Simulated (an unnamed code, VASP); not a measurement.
# Cross-check of AlN between VASP and the unnamed code

Wanted: the spread between two codes on one cell, functional and k mesh.

Program: the unnamed code. Level of theory: plane waves, with VASP 6.6.1 beside it; single point at PBEsol and single point at BLYP. Results are calculated unless marked as measured.

**1. The starting structure**

It takes space group P6_3mc (No. 186, hexagonal). Conventional cell: a = 3.111 Å, b = 3.111 Å, c = 4.978 Å, α = 90.00°, β = 90.00°, γ = 120.00°. Al has 4 N at 1.89 to 1.92 Å nearest. N has 4 Al at 1.89 to 1.92 Å nearest. Farther neighbours and most contacts between anions are not listed.

As a file:

```xyz
4
Lattice="3.1110 0.0000 0.0000 -1.5555 2.6942 0.0000 0.0000 0.0000 4.9780" Properties=species:S:1:pos:R:3 pbc="T T T"
Al    1.5555    0.8981    2.4890
Al    0.0000    1.7961    0.0000
N     1.5555    0.8981    4.4055
N     0.0000    1.7961    1.9165
```

**2. VASP: single point, PBEsol**

A single point gives forces, pressure and levels at one fixed geometry, so differences don't come from the geometry; what else differs is listed under the comparison.

Lines of VASP's logs that name or quote its potential files are left out.

INCAR reads:

```
SYSTEM = AlN
PREC = Accurate
ENCUT = 520
EDIFF = 1E-05
NELM = 100
ISMEAR = 0
SIGMA = 0.05
LREAL = .FALSE.
ALGO = Normal
GGA = PS
NBANDS = 14
LORBIT = 11
LWAVE = .FALSE.
LCHARG = .FALSE.
KPAR = 8
```

POSCAR reads:

```
AlN
1.0
    3.1110000000      0.0000000000      0.0000000000
   -1.5555000000      2.6942050312      0.0000000000
    0.0000000000      0.0000000000      4.9780000000
Al N
2 2
Direct
    0.6666666667      0.3333333333      0.5000000000
    0.3333333333      0.6666666667      0.0000000000
    0.6666666667      0.3333333333      0.8850000000
    0.3333333333      0.6666666667      0.3850000000
```

KPOINTS reads:

```
Automatic mesh
0
Gamma
9 9 4
0 0 0
```

The projector-augmented-wave data sets are Al and N (PBE family, release 64).

Started as:

```console
mpirun -np 8 vasp_std
```

Numbers of over 12 decimals in the logs are rounded to 6 here.

What it wrote:

```text
[banner, memory and clock lines left out]
running    8 mpi-ranks, on    1 nodes
 distrk:  each k-point on    1 cores,    8 groups
 distr:  one band on    1 cores,    1 groups

 POSCAR found type information on POSCAR AlN
 POSCAR found :  2 types and       4 ions
|                                                                             |
|           W    W    AA    RRRRR   N    N  II  N    N   GGGG   !!!           |
|           W    W   A  A   R    R  NN   N  II  NN   N  G    G  !!!           |
|           W    W  A    A  R    R  N N  N  II  N N  N  G       !!!           |
|           W WW W  AAAAAA  RRRRR   N  N N  II  N  N N  G  GGG   !            |
|           WW  WW  A    A  R   R   N   NN  II  N   NN  G    G                |
|           W    W  A    A  R    R  N    N  II  N    N   GGGG   !!!           |
|                                                                             |
|     For optimal performance we recommend to set                             |
|       NCORE = 2 up to number-of-cores-per-socket                            |
|     NCORE specifies how many cores store one orbital (NPAR=cpu/NCORE).      |
|     This setting can greatly improve the performance of VASP for DFT.       |
|     The default, NCORE=1 might be grossly inefficient on modern             |
|     multi-core architectures or massively parallel machines. Do your        |
|     Unfortunately you need to use the default for GW and RPA                |
|     calculations (for HF NCORE is supported but not extensively tested      |
|     yet).                                                                   |
|                                                                             |

|                                                                             |
|               ----> ADVICE to this user running VASP <----                  |
|                                                                             |
|     You enforced a specific xc type in the INCAR file but a different       |
|     [... a line on the potential file left out ...]
|     I HOPE YOU KNOW WHAT YOU ARE DOING!                                     |
|                                                                             |

 LDA part: xc-table for (Slater+PW92), standard interpolation
 POSCAR, INCAR and KPOINTS ok, starting setup
 FFT: planning ... GRIDC
 FFT: planning ... GRID_SOFT
 FFT: planning ... GRID
 WAVECAR not read
 entering main loop
       N       E                     dE             d eps       ncg     rms          rms(c)
DAV:   1     0.459670550697E+02    0.45967E+02   -0.75083E+03  1008   0.103E+03
DAV:   2    -0.318354417483E+02   -0.77802E+02   -0.70922E+02  1418   0.205E+02
DAV:   3    -0.357381794418E+02   -0.39027E+01   -0.38872E+01  1344   0.485E+01
DAV:   4    -0.357655207699E+02   -0.27341E-01   -0.27337E-01  1158   0.464E+00
DAV:   5    -0.357658691353E+02   -0.34837E-03   -0.34836E-03  1326   0.535E-01    0.117E+01
DAV:   6    -0.313547641106E+02    0.44111E+01   -0.11862E+01  1254   0.256E+01    0.425E+00
DAV:   7    -0.313462024967E+02    0.85616E-02   -0.74114E-01  1110   0.595E+00    0.288E+00
DAV:   8    -0.313152763001E+02    0.30926E-01   -0.87157E-02  1158   0.267E+00    0.542E-01
DAV:   9    -0.313092109218E+02    0.60654E-02   -0.19963E-02  1320   0.104E+00    0.249E-01
DAV:  10    -0.313095975580E+02   -0.38664E-03   -0.17298E-03  1176   0.286E-01    0.160E-01
DAV:  11    -0.313095152626E+02    0.82295E-04   -0.16147E-04  1308   0.976E-02    0.346E-02
DAV:  12    -0.313095138525E+02    0.14101E-05   -0.65454E-06   746   0.231E-02
   1 F= -.31309514E+02 E0= -.31309514E+02  d E =-.307788E-12
```

Parts of OUTCAR (step 2):

```text
ion  position               nearest neighbor table
   1  0.667  0.333  0.500-   4 1.89   4 1.89   4 1.89   3 1.92   2 3.07   2 3.07   2 3.07   2 3.07
                             2 3.07   2 3.07
   2  0.333  0.667  0.000-   3 1.89   3 1.89   3 1.89   4 1.92   1 3.07   1 3.07   1 3.07   1 3.07
                             1 3.07   1 3.07
   3  0.667  0.333  0.885-   2 1.89   2 1.89   2 1.89   1 1.92
   4  0.333  0.667  0.385-   1 1.89   1 1.89   1 1.89   2 1.92

  LATTYP: Found a hexagonal cell.
 ALAT       =     3.1110000000
 C/A-ratio  =     1.6001285760

 Subroutine GETGRP returns: Found 12 space group operations
 (whereof  6 operations were pure point group operations)

The static configuration has the point symmetry C_3v.
 The point group associated with its full space group is C_6v.

 Found     36 irreducible k-points:

   k-points           NKPTS =     36   k-points in BZ     NKDIM =     36   number of bands    NBANDS=     14

   dimension x,y,z NGX =    24 NGY =   24 NGZ =   40
   dimension x,y,z NGXF=    48 NGYF=   48 NGZF=   80

   ENCUT  =  520.0 eV  38.22 Ry    6.18 a.u.   5.78  5.78  9.26*2*pi/ulx,y,z

   NELECT =      16.0000    total number of electrons

 k-points in reciprocal lattice and weights: Automatic mesh
   0.00000000  0.00000000  0.00000000       0.003
   0.11111111 -0.00000000  0.00000000       0.019
   0.22222222  0.00000000  0.00000000       0.019
   0.33333333 -0.00000000  0.00000000       0.019
   0.44444444  0.00000000  0.00000000       0.019
   0.11111111  0.11111111  0.00000000       0.019
   0.22222222  0.11111111  0.00000000       0.037
   0.33333333  0.11111111  0.00000000       0.037
   0.44444444  0.11111111  0.00000000       0.019
[...]
0.33333333  0.22222222  0.50000000       0.037
   0.33333333  0.33333333  0.50000000       0.006

 average (electrostatic) potential at core
       1 -71.3548       2 -71.3548       3 -59.9877       4 -59.9877

 E-fermi :   6.3484

 k-point     1 :       0.0000    0.0000    0.0000
  band No.  band energies     occupation
    ...
      4       5.1780      2.00000
      5       5.1780      2.00000
      6       5.8337      2.00000
      7       5.8337      2.00000
      8       6.1279      2.00000
      9      10.2180      0.00000
     10      12.6587      0.00000
     11      16.6291      0.00000
     12      17.1093      0.00000
     13      17.1093      0.00000
    ...

 k-point     2 :       0.1111   -0.0000    0.0000
  band No.  band energies     occupation
    ...
      4       4.4688      2.00000
      5       4.9790      2.00000
      6       5.1539      2.00000
      7       5.8069      2.00000
      8       6.0541      2.00000
      9      10.9027      0.00000
     10      13.2667      0.00000
     11      15.9589      0.00000
     12      16.1742      0.00000
     13      17.5617      0.00000
    ...

 k-point     3 :       0.2222    0.0000    0.0000
  band No.  band energies     occupation
    ...
      4       2.9584      2.00000
      5       3.8946      2.00000
      6       4.5708      2.00000
      7       5.6782      2.00000
      8       5.7853      2.00000
      9      12.0025      0.00000
     10      13.7452      0.00000
     11      14.3786      0.00000
     12      15.8198      0.00000
     13      17.7068      0.00000
    ...

  Total        0.3018895      0.3018895     -0.2178495      0.0000000     -0.0000000      0.0000000
  in kB       11.5923913     11.5923913     -8.3653009      0.0000000     -0.0000000      0.0000000
  external PRESSURE =       4.9398272 kB  Pullay stress =       0.0000000 kB

  energy-cutoff  :      520.00
  volume of cell :       41.72
      direct lattice vectors                 reciprocal lattice vectors
     3.111000000  0.000000000  0.000000000     0.321440051  0.185583500  0.000000000
    -1.555500000  2.694205031  0.000000000     0.000000000  0.371167000  0.000000000
     0.000000000  0.000000000  4.978000000     0.000000000  0.000000000  0.200883889

 POSITION                                       TOTAL-FORCE (eV/Angst)
 -----------------------------------------------------------------------------------
      1.55550      0.89807      2.48900        -0.000000      0.000000      0.177972
     -0.00000      1.79614      0.00000         0.000000     -0.000000      0.177972
      1.55550      0.89807      4.40553         0.000000      0.000000     -0.177972
     -0.00000      1.79614      1.91653         0.000000      0.000000     -0.177972
 -----------------------------------------------------------------------------------
    total drift:                               -0.000000      0.000000      0.000693

  FREE ENERGIE OF THE ION-ELECTRON SYSTEM (eV)
  ---------------------------------------------------
  free  energy   TOTEN  =       -31.3095138525 eV

  energy  without entropy=      -31.3095138525  energy(sigma->0) =      -31.30951385

 total charge
# of ion       s       p       d       tot
------------------------------------------
    1        0.369   0.443   0.000   0.812
    2        0.369   0.443   0.000   0.812
    3        1.217   2.628   0.000   3.846
    4        1.217   2.628   0.000   3.846
--------------------------------------------------
tot          3.173   6.142   0.000   9.315

[... 3 further parts left out ...]
```

The run ends at a pressure of 0.49 GPa, with forces up to 0.18 eV/Å.

**3. The unnamed code: single point, PBEsol**

The unnamed code runs on its default PAW (the set named soft_2) files.

The same cell, functional, mesh and smearing now go to the unnamed code, which takes its cutoff from its data sets.

input.yaml reads:

```yaml
crystal:
  lattice:
    - [3.111, 0.0, 0.0]
    - [-1.5555, 2.6942050312, 0.0]
    - [0.0, 0.0, 4.978]
  atoms:
    - { symbol: Al, position: [0.6666666667, 0.3333333333, 0.5] }
    - { symbol: Al, position: [0.3333333333, 0.6666666667, 0.0] }
    - { symbol: "N", position: [0.6666666667, 0.3333333333, 0.885] }
    - { symbol: "N", position: [0.3333333333, 0.6666666667, 0.385] }
hamiltonian:
  xc: pbesol
  pseudopotentials: { kind: paw }
kpoints:
  mp_grid: { grid: [9, 9, 4] }
scf:
  occupations: { method: gaussian, width: 0.05 }
  n_extra_bands: 5
output:
  forces: true
  stress: true
  eigenvalues: true
```

Started as:

```console
dft run input.yaml --threads 2 --pin off --max-ram 4608MiB --backend cpu --events-out ev --progress --plain --runs-dir out
```

What it wrote:

```text
scf.n_extra_bands = 5 over 8 filled bands (N_el = 16.0): the run solves 13 bands
Engine: dft, aarch64-unknown-linux-gnu
Pseudopotentials: kind: paw
Pseudopotential: Al, paw, valence charge 3, recommended cutoff 420 eV (normal), Al.paw
Pseudopotential: N, paw, valence charge 5, recommended cutoff 420 eV (normal), N.paw
Functional definition: PBEsol
  exchange = pbesol_x
  correlation = pbesol_c
Crystal: 4 atoms, lattice volume = 41.724 Å³
Basis set: ecut = 420 eV, 809 PW (Γ), exchange–correlation on 48×48×72 points (8 copies of the dense FFT grid, shifted against one another)
Bands: 13, of which v1, the nominal top of the filled ones, is band 8 counted from 1 (7 counted from 0)
Symmetry: 12 space group operations
Space group: P63mc (ITA 186), of the structure as read, at distance tolerance 3.5e-5 Å
k-points: 36 of 324 (time reversal used)
Non-local potential: Al, projectors of the file, l = 0: 2, l = 1: 2, l = 2: 1
Non-local potential: N, projectors of the file, l = 0: 2, l = 1: 2, l = 2: 1
PAW form: soft (Blöchl's): semilocal exchange-correlation on the pseudo side does not see the compensation charge
PAW frozen core: Al, regenerated for the run's functional, and the local potential with it (the file was generated under x = pbe(κ = 0.804, μ = 0.219515), c = pbe(β = 0.066725))
PAW frozen core: N, regenerated for the run's functional, and the local potential with it (the file was generated under x = pbe(κ = 0.804, μ = 0.219515), c = pbe(β = 0.066725))
PAW one-centre angular grid: Al, 110 points (default); XC on 64 Gauss nodes
PAW one-centre angular grid: N, 110 points (default); XC on 64 Gauss nodes
Initial density: superposition of atomic densities (neutral atoms: chi_scale 0, normalization atom), corrected by the library's trained network
Initial wavefunctions: pseudopotential atomic-orbital guess
Functional: x = pbesol(κ = 0.804, μ = 0.123457), c = pbesol(β = 0.046)
SCF iter   1: F=—  HF=-1811.927717 eV  |F-HF|=—  |Δ(HF+E_count)|=         —  Δρ=1.04e-2  dr2=4.77e-2  ethr=1.77e-3  ⟨swp⟩=5.5  Hψ=2978  notcnv=0
preconditioner: auto → none  [insulator: Δε(μ)=3.994 eV  Ē_g=13.639 eV  σ=0.050 eV  W_gap=1.00  n_scr=2 (ndim 8)  ℏωp=23.0 eV  f_vac=0.000  D(μ)=0.00/eV (n_scr^D=0)  ε∞_Penn≈3.8]
SCF iter   2: F=—  HF=-1811.914338 eV  |F-HF|=—  |Δ(HF+E_count)|=   1.34e-2  Δρ=1.71e-3  dr2=1.49e-3  ethr=2.98e-4  ⟨swp⟩=3.0  Hψ=1052  notcnv=0  defer=29
SCF iter   3: F=—  HF=-1811.913980 eV  |F-HF|=—  |Δ(HF+E_count)|=   3.57e-4  Δρ=4.64e-4  dr2=4.71e-5  ethr=9.29e-6  ⟨swp⟩=2.6  Hψ=705  notcnv=0  defer=32
SCF iter   4: F=—  HF=-1811.913844 eV  |F-HF|=—  |Δ(HF+E_count)|=   1.37e-4  Δρ=1.62e-5  dr2=4.34e-8  ethr=6.25e-10  ⟨swp⟩=7.4  Hψ=2978  notcnv=0
iter 5 did not close the SCF: its close was put off for the readings that it lacked (scf_convergence_deferred on its scf_iter line)
SCF iter   5: F=-1811.913844 eV  HF=-1811.913844 eV  |F-HF|=6.10e-10  |Δ(HF+E_count)|=   1.51e-8  Δρ=2.33e-6  dr2=7.24e-10  ethr=2.71e-10  ⟨swp⟩=2.1  Hψ=654  notcnv=0
SCF iter   6: F=-1811.913844 eV  HF=-1811.913844 eV  |F-HF|=1.14e-11  |Δ(HF+E_count)|=  7.16e-10  Δρ=2.58e-7  dr2=1.94e-11  ethr=4.52e-12  ⟨swp⟩=1.2  Hψ=1376  notcnv=0
SCF 1 converged in 6 iterations: F = -1811.913844 eV  dr2 = 1.94e-11
  greatest PAW one-centre occupation: 0.785 electrons in one spin orbital (limit 2), on the N atom at site 3 (counted from 0), in its partial waves of l = 0
SCF converged after 6 iterations
Free energy (F): -1811.913844 eV
Harris-Foulkes:  -1811.913844 eV  (|F-HF|=1.14e-11)
Internal energy: -1811.913844 eV  (E = F + TS)
E sigma→0 (E₀):  -1811.913844 eV
Fermi energy:    9.157497 eV
--- Per-component energies (eV) ---
  E_band       = 28.921907
  E_kinetic    = 317.754003
  E_local      = -445.649141  (includes V_loc(G=0)·N_el)
  E_nonlocal   = 111.319381
  E_hartree    = 153.576149
  E_xc         = -201.455959
  E_vxc        = -215.024730  (∫ρ·V_xc dr)
  E_paw        = -1155.517980  (= ΣΔE_a)
  E_vpaw       = -46.630090  (= ΣTr[D̂ρ^β])
  E_aug_tail   = 0.000187  (compensation charges beyond the density's cutoff)
  E_ewald      = -592.034960
  E_core_change = 0.094476  (= ΣΔE_core)
  E_smearing   = -0.000000  (= −TS)
  E_closure    = 0.000000  (closes the sum)
  Σ components = -1811.913844   (vs F -1811.913844, Δ=0.00e0)
--- Forces (eV/Å), atoms counted from 1 ---
  atom   1  Al     0.00000000     0.00000000     0.17671395
  atom   2  Al     0.00000000    -0.00000000     0.17671395
  atom   3  N      0.00000000    -0.00000000    -0.17671541
  atom   4  N     -0.00000000     0.00000000    -0.17671541
  max |Σ_I F_I| component: 2.93e-6 eV/Å
--- Stress (GPa, compression-positive) ---
        1.222414       0.000000       0.000000
        0.000000       1.222414       0.000000
        0.000000       0.000000      -0.755568
  P = ⅓ Tr σ = 0.5631 GPa (5.631 kbar)
--- Band table (eV; the first three rows and the last of 36) ---
  k-point 0: bands = [... 4 lower, 6.1703, 6.8261, 6.8261, 7.1207, 11.1943, 13.6448, 17.6162, 18.0984, ... 1 higher]
  k-point 1: bands = [... 4 lower, 6.2615, 6.2615, 6.7251, 6.7251, 12.1722, 13.7681, 17.2711, 18.0694, ... 1 higher]
  k-point 2: bands = [... 4 lower, 6.4883, 6.4883, 6.4883, 6.4883, 13.4705, 13.4705, 17.2964, 17.2964, ... 1 higher]
  k-point 35: bands = [... 4 lower, 3.1366, 3.1366, 6.2936, 6.2936, 14.3773, 14.3773, 14.7572, 14.7572, ... 1 higher]
```

It took 2.4 s on 2 threads of Arm Neoverse N1, shared host; peak memory 0.27 GiB.

The run ends at a pressure of 0.56 GPa, with forces up to 0.18 eV/Å.

**4. Differences**

Known differences besides the PAW data sets themselves: the cutoff is 420 eV in the unnamed code and 520 eV in VASP; the unnamed code makes its cores anew for this functional, VASP keeps those of its PBE data sets; VASP leaves aspherical gradient terms in its spheres out (LASPH is not set), the unnamed code keeps them. Total energies have different zeros and are not compared.

Both answers:

```tsv
quantity	unnamed code	VASP	difference
pressure (GPa)	0.56	0.49	+0.07
gap on the k mesh (eV)	4.074	4.090	-0.017
```

Forces (eV/Å; atoms numbered as in POSCAR):

```tsv
atom	unnamed code x, y, z	VASP x, y, z
Al1	0.000, 0.000, 0.177	0.000, 0.000, 0.178
Al2	0.000, 0.000, 0.177	0.000, 0.000, 0.178
N3	0.000, 0.000, -0.177	0.000, 0.000, -0.178
N4	0.000, 0.000, -0.177	0.000, 0.000, -0.178
```

The forces differ by 0.7 meV/Å r.m.s., which is 0.7 % of the r.m.s. force of 0.10 eV/Å (both taken over all components). The unnamed code's pressure holds a Pulay correction of 0.52 GPa; VASP's holds none.

**5. VASP: single point, BLYP**

A single point gives forces, pressure and levels at one fixed geometry, so differences don't come from the geometry; what else differs is listed under the comparison. The cell compared in this pair holds 42.66 Å³, against 41.72 Å³ for the pair before.

The input asks for a relaxation, which ended at its first step since no free force or stress exceeded the threshold; so it serves as a single point.

INCAR reads:

```
SYSTEM = AlN
PREC = Accurate
ENCUT = 520
EDIFF = 1E-06
NELM = 100
ISMEAR = 0
SIGMA = 0.03
LREAL = .FALSE.
ALGO = Normal
GGA = B5
ALDAX = 1
AGGAX = 1
AGGAC = 1
ALDAC = 0
NBANDS = 14
LORBIT = 11
LWAVE = .FALSE.
LCHARG = .FALSE.
KPAR = 8
IBRION = 2
NSW = 30
ISIF = 4
EDIFFG = -0.01
```

POSCAR reads:

```
AlN
1.0
    3.1288622053      0.0000000000      0.0000000000
   -1.5644311027      2.7096741548      0.0000000000
    0.0000000000      0.0000000000      5.0320357415
Al N
2 2
Direct
    0.6666666667      0.3333333333      0.5021699304
    0.3333333333      0.6666666667      0.0021699304
    0.6666666667      0.3333333333      0.8828300696
    0.3333333333      0.6666666667      0.3828300696
```

KPOINTS is that of step 2.

Started as:

```console
mpirun -np 8 vasp_std
```

What it wrote:

```text
[banner, memory and clock lines left out]
running    8 mpi-ranks, on    1 nodes
[...]
[... a notice as in an earlier step ...]

 [... a notice as in an earlier step ...]

 LDA part: xc-table for (Slater(with rela. corr.)+VWN5), standard interpolation
 POSCAR, INCAR and KPOINTS ok, starting setup
[...]
entering main loop
       N       E                     dE             d eps       ncg     rms          rms(c)
DAV:   1     0.484731567957E+02    0.48473E+02   -0.74598E+03  1008   0.102E+03
DAV:   2    -0.293033732356E+02   -0.77777E+02   -0.71517E+02  1346   0.203E+02
DAV:   3    -0.334726920662E+02   -0.41693E+01   -0.41539E+01  1356   0.506E+01
DAV:   4    -0.335042800547E+02   -0.31588E-01   -0.31583E-01  1122   0.492E+00
[...]
DAV:  11    -0.278765888716E+02    0.10452E-03   -0.25610E-04  1254   0.130E-01    0.346E-02
DAV:  12    -0.278765933693E+02   -0.44977E-05   -0.16520E-05  1200   0.328E-02    0.677E-03
DAV:  13    -0.278765941855E+02   -0.81619E-06   -0.26870E-06  1278   0.125E-02
   1 F= -.27876594E+02 E0= -.27876594E+02  d E =-.278766E+02
[...]
reached required accuracy - stopping structural energy minimisation
```

Parts of OUTCAR (step 5):

```text
  Total        0.7949601      0.7949601      0.7438623     -0.0000000     -0.0000000      0.0000000
  in kB       29.8544226     29.8544226     27.9354642     -0.0000000     -0.0000000      0.0000000
  external PRESSURE =      29.2147698 kB  Pullay stress =       0.0000000 kB

 POSITION                                       TOTAL-FORCE (eV/Angst)
 -----------------------------------------------------------------------------------
      1.56443      0.90322      2.52694        -0.000000      0.000000     -0.004713
     -0.00000      1.80645      0.01092         0.000000     -0.000000     -0.004713
      1.56443      0.90322      4.44243         0.000000     -0.000000      0.004713
     -0.00000      1.80645      1.92641        -0.000000      0.000000      0.004713
 -----------------------------------------------------------------------------------
    total drift:                               -0.000000      0.000000      0.000710

  FREE ENERGIE OF THE ION-ELECTRON SYSTEM (eV)
  ---------------------------------------------------
  free  energy   TOTEN  =       -27.8765941855 eV

  energy  without entropy=      -27.8765941855  energy(sigma->0) =      -27.87659419

 reached required accuracy - stopping structural energy minimisation

[... 1 part as in an earlier step ...]

[... 2 further parts left out ...]
[key lines of the parts left out:]
E-fermi :   6.4447
```

The run keeps the 12 symmetry operations of its start, so it cannot find a distortion of lower symmetry.

(Continued in part 2 of 2.)

[Lines on the potential files, build, host, timing and source positions are cut from VASP's logs without a mark.]

[Logs are printed without paths, hosts, clocks, repeated set-up lines and the standing remarks that a program may print on its own settings, such as how far it seeks lower states.]

[Hosts, paths, dates, database ids (printed as entryN), source tags and the programs' standing remarks are cut or masked in the printed files.]
